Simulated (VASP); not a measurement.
# LiNbO3 (P1) in VASP: a series of runs

LiNbO3 is run at these levels: PBE; tasks: single point.

Program: VASP 6.6.1. These are calculated values, not measurements. Logs are shortened: lines on timing, memory, paths and dates and some standing lists are left out, and cuts for length are marked.

**1. The cell of the first run**

The typed cell holds 20 atoms: a = 5.190 Å, b = 5.190 Å, c = 10.369 Å, α = 67.95°, β = 67.95°, γ = 60.00°.

**2. Single point, PBE (the part above a cut slid along it)**

File INCAR:

```
PREC     = Accurate       # precision mode
ENCUT    = 520            # plane-wave cutoff, eV
EDIFF    = 1E-6           # SCF threshold, eV
ISMEAR   = 0              # smearing method
SIGMA    = 0.05           # smearing width, eV
LREAL    = Auto         
LASPH    = True           # aspherical terms in the spheres
NELM     = 60             # most SCF steps
ALGO     = Normal         # electronic algorithm
ISIF     = 2              # what is computed and relaxed
LWAVE    = False          # write WAVECAR
LCHARG   = False          # write CHGCAR
GGA      = PE             # functional
NBANDS   = 84             # bands
LUSENCCL = False
```

File KPOINTS:

```
Automatic mesh
0
Gamma
  5 5 3
```

File POSCAR:

```
LiNbO3
1.0
   -5.1896854048      0.0000000000      0.0000000000
   -2.5948427024     -4.4943993982      0.0000000000
   -3.8925235379     -2.2473495124      9.3443622691
Li Nb O
4 4 12
Direct
    0.2550407826      0.2550407826      0.6247434520
    0.8383907826      0.8383907826      0.1247434520
    0.0467157826      0.0467157826      0.3747434520
    0.4633657826      0.4633657826      0.8747434520
    0.4659610369      0.4659610369      0.2029310642
    0.8826110369      0.8826110369      0.7029310642
    0.0909360369      0.0909360369      0.9529310642
    0.6742860369      0.6742860369      0.4529310642
    0.1302778453      0.4933773231      0.7971101613
    0.7136278453      0.0767273231      0.2971101613
   -0.1171001214      0.1302778453      0.7971101613
    0.4662498786      0.7136278453      0.2971101613
    0.4933773231     -0.1171001214      0.7971101613
    0.0767273231      0.4662498786      0.2971101613
    0.5053028453      0.2579248786      0.0471101613
   -0.0780471547      0.6745748786      0.5471101613
    0.2579248786      0.8684023231      0.0471101613
    0.6745748786      0.2850523231      0.5471101613
    0.8684023231      0.5053028453      0.0471101613
    0.2850523231     -0.0780471547      0.5471101613
```

Potentials or basis: VASP PAW PBE potentials, release 64 (Li_sv, Nb_sv, O).

On the command line:

```
> cat potpaw_PBE.64/Li_sv/POTCAR potpaw_PBE.64/Nb_sv/POTCAR potpaw_PBE.64/O/POTCAR > POTCAR
> mpirun -np 1 vasp_std > vasp.out
```

OUTCAR:

```text
PREC = Accurate
   ENCUT = 520
   EDIFF = 1E-6
   ISMEAR = 0
   LREAL = Auto
   LASPH = True
   NELM = 60
   ISIF = 2
   GGA = PE

 ion  position               nearest neighbor table
   1  0.255  0.255  0.625-  18 2.08  16 2.08  20 2.08   9 2.27  13 2.27  11 2.27
   2  0.838  0.838  0.125-  17 2.08  15 2.08  19 2.08   7 2.20  10 2.27  14 2.27  12 2.27
   3  0.047  0.047  0.375-  14 2.08  12 2.08  10 2.08  20 2.27  18 2.27  16 2.27
   4  0.463  0.463  0.875-  15 1.73  13 2.08  11 2.08   9 2.08
   5  0.466  0.466  0.203-  12 1.88  10 1.88  14 1.88  19 2.16  17 2.16  15 2.16
   6  0.883  0.883  0.703-  11 1.88   9 1.88  13 1.88  20 2.16  18 2.16  16 2.16
   7  0.091  0.091  0.953-  17 1.35   9 2.16  13 2.16  11 2.16   2 2.20  19 2.27
   8  0.674  0.674  0.453-  16 1.88  20 1.88  18 1.88  10 2.16  14 2.16  12 2.16
   9  0.130  0.493  0.797-   6 1.88   4 2.08   7 2.16   1 2.27
  10  0.714  0.077  0.297-   5 1.88   3 2.08   8 2.16   2 2.27
  11  0.883  0.130  0.797-   6 1.88   4 2.08   7 2.16   1 2.27
  12  0.466  0.714  0.297-   5 1.88   3 2.08   8 2.16   2 2.27
  13  0.493  0.883  0.797-   6 1.88   4 2.08   7 2.16   1 2.27
  14  0.077  0.466  0.297-   5 1.88   3 2.08   8 2.16   2 2.27
  15  0.505  0.258  0.047-   4 1.73   2 2.08   5 2.16
  16  0.922  0.675  0.547-   8 1.88   1 2.08   6 2.16   3 2.27
  17  0.258  0.868  0.047-   7 1.35   2 2.08   5 2.16
  18  0.675  0.285  0.547-   8 1.88   1 2.08   6 2.16   3 2.27
  19  0.868  0.505  0.047-   2 2.08   5 2.16   7 2.27
  20  0.285  0.922  0.547-   8 1.88   1 2.08   6 2.16   3 2.27

  LATTYP: Found a base centered monoclinic cell.
 ALAT       =     8.9887987964
 B/A-ratio  =     0.5773502692
 C/A-ratio  =     1.1535354065
 COS(beta)  =    -0.4334211710

  Lattice vectors:

 A1 = (  -5.1896854048,   0.0000000000,   0.0000000000)
 A2 = (  -2.5948427024,  -4.4943993982,   0.0000000000)
 A3 = (   3.8920045693,   2.2470498858,   9.3443622691)

Analysis of symmetry for initial positions (statically):
=====================================================================
 Subroutine PRICEL returns:
 Original cell was already a primitive cell.

 Routine SETGRP: Setting up the symmetry group for a
 base centered monoclinic supercell.

 Subroutine GETGRP returns: Found  1 space group operations
 (whereof  1 operations were pure point group operations)
 out of a pool of  4 trial point group operations.

The static configuration has the point symmetry C_1 .

Analysis of symmetry for dynamics (positions and initial velocities):
=====================================================================
 Subroutine PRICEL returns:
 Original cell was already a primitive cell.

 Routine SETGRP: Setting up the symmetry group for a
 base centered monoclinic supercell.

 Subroutine GETGRP returns: Found  1 space group operations
 (whereof  1 operations were pure point group operations)
 out of a pool of  4 trial point group operations.

The dynamic configuration has the point symmetry C_1 .

 Subroutine INISYM returns: Found  1 space group operations
 (whereof  1 operations are pure point group operations),
 and found     1 'primitive' translations

----------------------------------------------------------------------------------------

                                     Primitive cell

  volume of cell :     217.9528

  direct lattice vectors                    reciprocal lattice vectors
    -5.189685405  0.000000000  0.000000000    -0.192689907  0.111249570 -0.053511767
    -2.594842702 -4.494399398  0.000000000    -0.000000000 -0.222499140 -0.053511767
    -3.892523538 -2.247349512  9.344362269     0.000000000  0.000000000  0.107016399

  length of vectors
     5.189685405  5.189685405 10.369157417     0.228843563  0.228843563  0.107016399

  position of ions in fractional coordinates (direct lattice)
     0.255040783  0.255040783  0.624743452
     0.838390783  0.838390783  0.124743452
     0.046715783  0.046715783  0.374743452
     0.463365783  0.463365783  0.874743452
     0.465961037  0.465961037  0.202931064
[... 51 lines left out ...]
   NELECT =     136.0000    total number of electrons
   NUPDOWN=      -1.0000    fix difference up-down
   EMIN   =  10.00;   EMAX   =-10.00  energy-range for DOS
   EFERMI =   0.00;   METHOD = LEGACY
   ISMEAR =     0;   SIGMA  =   0.05  broadening in eV -4-tet -1-fermi 0-gaus
   EFERMI_NEDOS =   21; number of points for ismear=-14 and -15
   IALGO  =     38    algorithm
   IMIX   =      4    mixing-type and parameters
     AMIX     =   0.40;   BMIX     =  1.00
     AMIX_MAG =   1.60;   BMIX_MAG =  1.00
  volume/ion in A,a.u.               =      10.90        73.54
  Fermi-wavevector in a.u.,A,eV,Ry     =   1.398944  2.643621 26.627206  1.957044
  Thomas-Fermi vector in A             =   2.522052
   LORBIT       =      0    0 simple, 1 ext, 2 COOP (PROOUT), +10 PAW based schemes
   GGA     = PE    functional components
   LHFCALC =     F    Hartree Fock is set to
   AEXX    =    0.0000 exact exchange contribution
   IVDW    =     0    specifies the selected vdW correction
   LEPSILON=     F    determine dielectric tensor
   LRPA    =     F    only Hartree local field effects (RPA)
 non-spin polarized calculation
 Gauss-broadening in eV      SIGMA  =   0.05
  energy-cutoff  :      520.00
  volume of cell :      217.95
 maximum number of plane-waves:      5907
   NGX = 19   NGY = 19   NGZ = 39

 number of electron     135.9999980 magnetization

 Free energy of the ion-electron system (eV)
  ---------------------------------------------------
  ext. energy  EPLUGINS =         0.00000000
  ---------------------------------------------------
  free energy    TOTEN  =      -147.75629241 eV

  energy without entropy =     -147.75629241  energy(sigma->0) =     -147.75629241

 E-fermi :   4.8139     XC(G=0): -10.6472

 val. band max:        4.5264456500   @ k =   0.0000  -0.4000  -0.3333
 cond. band min:       6.0740326552   @ k =  -0.4000   0.4000  -0.3333
 fundamental gap:      1.5475870052
 Fermi energy:         4.8139398385

 k-point     1 :       0.0000    0.0000    0.0000
  band No.  band energies     occupation
      1     -52.0450      2.00000
      2     -50.9694      2.00000
      3     -50.8422      2.00000
      4     -50.6297      2.00000
      5     -40.6129      2.00000
      6     -39.3230      2.00000
[... 72 lines left out ...]
     79       8.6118      0.00000
[... 1908 lines left out ...]
     79       8.5821      0.00000
     80       9.3740      0.00000

 [... further k-points ...]

 [bands above 80 left out]

------------------------ aborting loop because EDIFF is reached ----------------------------------------

  FORCE on cell =-STRESS in cart. coord.  units (eV):
  Direction    XX          YY          ZZ          XY          YZ          ZX
  --------------------------------------------------------------------------------------
  -------------------------------------------------------------------------------------
  Total       12.3488943     14.9197188     31.8575987    -14.9947022     29.7699607    -17.0554517
  in kB       90.7770978    109.6753066    234.1861769   -110.2265119    218.8398862   -125.3751442
  external PRESSURE =     144.8795271 kB  Pullay stress =       0.0000000 kB

 VOLUME and BASIS-vectors are now :
 -----------------------------------------------------------------------------
  energy-cutoff  :      520.00
  volume of cell :      217.95
      direct lattice vectors                 reciprocal lattice vectors
    -5.189685405  0.000000000  0.000000000    -0.192689907  0.111249570 -0.053511767
    -2.594842702 -4.494399398  0.000000000    -0.000000000 -0.222499140 -0.053511767
    -3.892523538 -2.247349512  9.344362269     0.000000000  0.000000000  0.107016399

 POSITION                                       TOTAL-FORCE (eV/Angst)
 -----------------------------------------------------------------------------------
     -4.41720     -2.55027      5.83783        -0.003262     -0.038660     -0.037657
     -7.01204     -4.04841      1.16565         2.971840      1.198025      2.827531
     -1.82236     -1.05214      3.50174        -0.031636     -0.039296     -0.079544
     -7.01204     -4.04841      8.17392         0.146753      0.030048     -1.156881
     -4.41720     -2.55027      1.89626        -1.949830      3.859048     -0.298209
     -9.60689     -5.54654      6.56844        -0.638221      0.565087     -0.162931
[... 12 lines left out ...]
     -6.00129     -2.37691      0.44021         0.943421      1.116813      0.981097
     -6.00129     -5.37317      5.11240         0.078635     -0.067201      0.129963
 -----------------------------------------------------------------------------------
    total drift:                               -0.004102      0.000629      0.026609

  FREE ENERGIE OF THE ION-ELECTRON SYSTEM (eV)
  ---------------------------------------------------
  free  energy   TOTEN  =      -147.7562924067 eV

  energy  without entropy=     -147.7562924067  energy(sigma->0) =     -147.75629241
```

Wall time 13 min (1 × NVIDIA H100 80GB with 1 thread of Intel Xeon Platinum 8481C at 2.70GHz (Sapphire Rapids), shared host); peak memory 1.6 GiB.

Results:

```
Free energy            : -147.7563 eV
Largest force          : 49.202 eV/Å
Band gap on the k mesh : 1.55 eV (least direct gap 1.71 eV)
```

Forces on the atoms (eV/Å):
```
Li   -0.003  -0.039  -0.038
Li    2.972   1.198   2.828
Li   -0.032  -0.039  -0.080
Li    0.147   0.030  -1.157
Nb   -1.950   3.859  -0.298
Nb   -0.638   0.565  -0.163
Nb   20.079 -31.503 -32.019
Nb    0.098   0.013  -0.314
O    -0.588   0.154  -0.878
O    -0.112   0.243   0.251
O     0.099   0.660  -0.057
O    -0.039  -0.420   0.095
O     0.918  -0.426   0.598
O     0.371  -0.588   0.012
O    -2.512   0.667   1.182
O    -0.022  -0.068   0.123
O   -19.792  24.549  28.650
O    -0.017   0.095   0.153
O     0.943   1.117   0.981
O     0.079  -0.067   0.130
```

Caveat: the cell differs from its parent crystal (the part above a cut slid along it); the cutoff is under 1.25 times the usual one of these potentials, so pressure, stress and relaxed cells hold a basis-set (Pulay) error; atoms lie so close that the PAW spheres overlap strongly, which falsifies energies and pressures; forces of over 1 eV/Å act on the atoms, so gaps and moduli don't describe the material at rest. A k mesh can miss the band edges.

**3. Single point, PBE (the part above a cut slid along it)**

File INCAR:

```
SYSTEM = LiNbO3
  ALGO = Normal
  EDIFF = 1E-6
  ENCUT = 520
  GGA = PE
  ISIF = 2
  ISMEAR = 0
  LASPH = .True.
  LCHARG = .False.
  LREAL = Auto
  LUSENCCL = .False.
  LWAVE = .False.
  NBANDS = 84
  NELM = 80
  PREC = Accurate
  SIGMA = 0.05
```

File KPOINTS:

```
k-points
0
Gamma
  5 5 3
  0 0 0
```

File POSCAR:

```
LiNbO3
1.0
   -5.1896854048      0.0000000000      0.0000000000
   -2.5948427024     -4.4943993982      0.0000000000
   -6.4871067560     -3.7453328318      9.3443622691
Li Nb O
4 4 12
Direct
    0.0468137900      0.0468137900      0.6247434520
    0.7968137900      0.7968137900      0.1247434520
   -0.0781862100     -0.0781862100      0.3747434520
    0.1718137900      0.1718137900      0.8747434520
    0.3983241132      0.3983241132      0.2029310642
    0.6483241132      0.6483241132      0.7029310642
   -0.2266758868     -0.2266758868      0.9529310642
    0.5233241132      0.5233241132      0.4529310642
   -0.1353989715      0.2277005063      0.7971101613
    0.6146010285     -0.0222994936      0.2971101613
   -0.3827769382     -0.1353989715      0.7971101613
    0.3672230618      0.6146010286      0.2971101613
    0.2277005063     -0.3827769382      0.7971101613
   -0.0222994937      0.3672230618      0.2971101613
    0.4896010285      0.2422230619      0.0471101613
   -0.2603989714      0.4922230618      0.5471101613
    0.2422230618      0.8527005063      0.0471101613
    0.4922230618      0.1027005064      0.5471101613
    0.8527005063      0.4896010286      0.0471101613
    0.1027005064     -0.2603989714      0.5471101613
```

Potentials or basis: VASP PAW PBE potentials, release 64 (Li_sv, Nb_sv, O).

On the command line:

```
> cat potpaw_PBE.64/Li_sv/POTCAR potpaw_PBE.64/Nb_sv/POTCAR potpaw_PBE.64/O/POTCAR > POTCAR
> mpirun -np 1 vasp_std > vasp.out
```

It took 13 min on 1 × NVIDIA H100 80GB with 1 thread of Intel Xeon Platinum 8481C at 2.70GHz (Sapphire Rapids), shared host; peak memory 1.6 GiB.

Results (log left out):

```yaml
Free_energy: -144.2134 eV
Largest_force: 60.933 eV/Å
Band_gap_on_the_k_mesh: 1.32 eV (least direct gap 1.39 eV)
```

Forces in eV/Å, atoms in the order of the input:
```
Li    0.014  -0.040  -0.014
Li   -2.434  -1.854   3.111
Li   -0.026   0.019  -0.084
Li   -0.233   0.089  -0.537
Nb    6.226   1.809   1.922
Nb   -0.854   0.557   0.153
Nb   16.570 -40.557 -42.348
Nb   -0.074  -0.103  -0.155
O    -1.077  -0.498  -1.102
O    -0.408   0.152   0.162
O    -0.180   0.411  -0.521
O    -0.820  -0.114  -0.066
O     1.008  -0.388   0.813
O     0.000  -0.146   0.169
O    -1.918   1.086   1.040
O    -0.033  -0.046   0.085
O    -1.767   1.501   0.348
O    -0.021   0.058   0.097
O   -14.031  38.075  36.912
O     0.057  -0.010   0.015
```

Levels at points of the mesh, in eV from the valence-band top:
| k point | band 64 | band 65 | band 66 | band 67 | band 68 | band 69 | band 70 | band 71 | band 72 | band 73 |
| --- | --- | --- | --- | --- | --- | --- | --- | --- | --- | --- |
| (0.00, 0.00, 0.00) | -1.40 | -1.18 | -0.68 | -0.49 | -0.01 | 1.79 | 1.95 | 2.44 | 2.79 | 2.93 |

Caveat: the cell differs from its parent crystal (the part above a cut slid along it); the cutoff is under 1.25 times the usual one of these potentials, so pressure, stress and relaxed cells hold a basis-set (Pulay) error; atoms lie so close that the PAW spheres overlap strongly, which falsifies energies and pressures; forces of over 1 eV/Å act on the atoms, so gaps and moduli don't describe the material at rest. A k mesh can miss the band edges.

**4. Single point, PBE (the part above a cut slid along it)**

File INCAR:

```
  ALGO = Normal
  EDIFF = 1E-6
  ENCUT = 520
  GGA = PE
  ISIF = 2
  ISMEAR = 0
  LASPH = True
  LCHARG = False
  LREAL = Auto
  LUSENCCL = False
  LWAVE = False
  NBANDS = 84
  NELM = 100
  PREC = Accurate
  SIGMA = 0.05
```

File KPOINTS:

```
k-points
0
Gamma
  5 5 3
```

File POSCAR:

```
LiNbO3
1.0
   -5.1896854048      0.0000000000      0.0000000000
   -2.5948427024     -4.4943993982      0.0000000000
   -9.0816899741     -5.2433161512      9.3443622691
Li Nb O
4 4 12
Direct
   -0.1614132026     -0.1614132026      0.6247434520
    0.7552367974      0.7552367974      0.1247434520
   -0.2030882026     -0.2030882026      0.3747434520
   -0.1197382026     -0.1197382026      0.8747434520
    0.3306871895      0.3306871895      0.2029310642
    0.4140371895      0.4140371895      0.7029310642
   -0.5442878105     -0.5442878105      0.9529310642
    0.3723621895      0.3723621895      0.4529310642
   -0.4010757882     -0.0379763104      0.7971101613
    0.5155742118     -0.1213263104      0.2971101613
   -0.6484537549     -0.4010757882      0.7971101613
    0.2681962451      0.5155742118      0.2971101613
   -0.0379763104     -0.6484537549      0.7971101613
   -0.1213263104      0.2681962451      0.2971101613
    0.4738992118      0.2265212451      0.0471101613
   -0.4427507882      0.3098712451      0.5471101613
    0.2265212451      0.8369986896      0.0471101613
    0.3098712451     -0.0796513104      0.5471101613
    0.8369986896      0.4738992118      0.0471101613
   -0.0796513104     -0.4427507882      0.5471101613
```

On the command line:

```
> cat potpaw_PBE.64/Li_sv/POTCAR potpaw_PBE.64/Nb_sv/POTCAR potpaw_PBE.64/O/POTCAR > POTCAR
> mpirun -np 1 vasp_std > vasp.out
```

Run time: 14 min. Hardware: 1 × NVIDIA H100 80GB with 1 thread of Intel Xeon Platinum 8481C at 2.70GHz (Sapphire Rapids), shared host; peak memory 1.6 GiB.

The run converged. Its results:

```yaml
Free_energy: -123.2768 eV
Largest_force: 176.982 eV/Å
Band_gap_on_the_k_mesh: 1.65 eV (least direct gap 1.85 eV)
```

Forces on the atoms (eV/Å):
```
Li     0.052   -0.079    0.080
Li    -0.673    1.002    0.814
Li     0.064    0.018    0.054
Li     0.369    0.397   -0.688
Nb    -4.733   -5.312    2.610
Nb    -1.644    0.585    0.356
Nb    59.126  -86.872 -142.408
Nb     0.001   -0.045    0.297
O     -0.638   -0.973   -1.651
O      0.390    0.634   -0.151
O      0.761    0.860   -0.967
O      0.212    0.012    0.069
O      1.133   -0.054    1.596
O      0.306    0.468   -0.136
O    -55.606   86.711  138.501
O      0.179    0.006   -0.192
O      0.881    3.281    1.292
O      0.036   -0.019   -0.062
O     -0.163   -0.690    0.692
O     -0.052    0.070   -0.105
```

Levels at points of the mesh, in eV from the valence-band top:
```tsv
k point	band 64	band 65	band 66	band 67	band 68	band 69	band 70	band 71	band 72	band 73
(0.00, 0.00, 0.00)	-1.18	-1.08	-0.56	-0.43	0.00	1.91	2.27	2.73	2.87	3.13
```

Caveat: the cell differs from its parent crystal (the part above a cut slid along it); the cutoff is under 1.25 times the usual one of these potentials, so pressure, stress and relaxed cells hold a basis-set (Pulay) error; atoms lie so close that the PAW spheres overlap strongly, which falsifies energies and pressures; forces of over 1 eV/Å act on the atoms, so gaps and moduli don't describe the material at rest. A k mesh can miss the band edges.

**5. Overview**

```csv
cell,gap on the mesh (eV),largest force (eV/Å)
"a = 5.190, b = 5.190, c = 10.369 Å, angles 68.0, 68.0, 60.0°, 20 atoms",1.55,49.20
"a = 5.190, b = 5.190, c = 11.976 Å, angles 57.2, 57.2, 60.0°, 20 atoms",1.32,60.93
"a = 5.190, b = 5.190, c = 14.046 Å, angles 49.7, 49.7, 60.0°, 20 atoms",1.65,176.98
```

Alike in all rows: task single point; level PBE; potentials or basis VASP PAW PBE potentials, release 64 (Li_sv, Nb_sv, O); no spin polarisation; k mesh 5 × 5 × 3; cutoff (eV) 520; smearing gaussian 0.05 eV.

Caveats: the cutoff is under 1.25 times the usual one of these potentials, so pressure, stress and relaxed cells hold a basis-set (Pulay) error; atoms lie so close that the PAW spheres overlap strongly, which falsifies energies and pressures; forces of over 1 eV/Å act on the atoms, so gaps and moduli don't describe the material at rest.

Absolute energies hang on the potentials; compare differences alone.
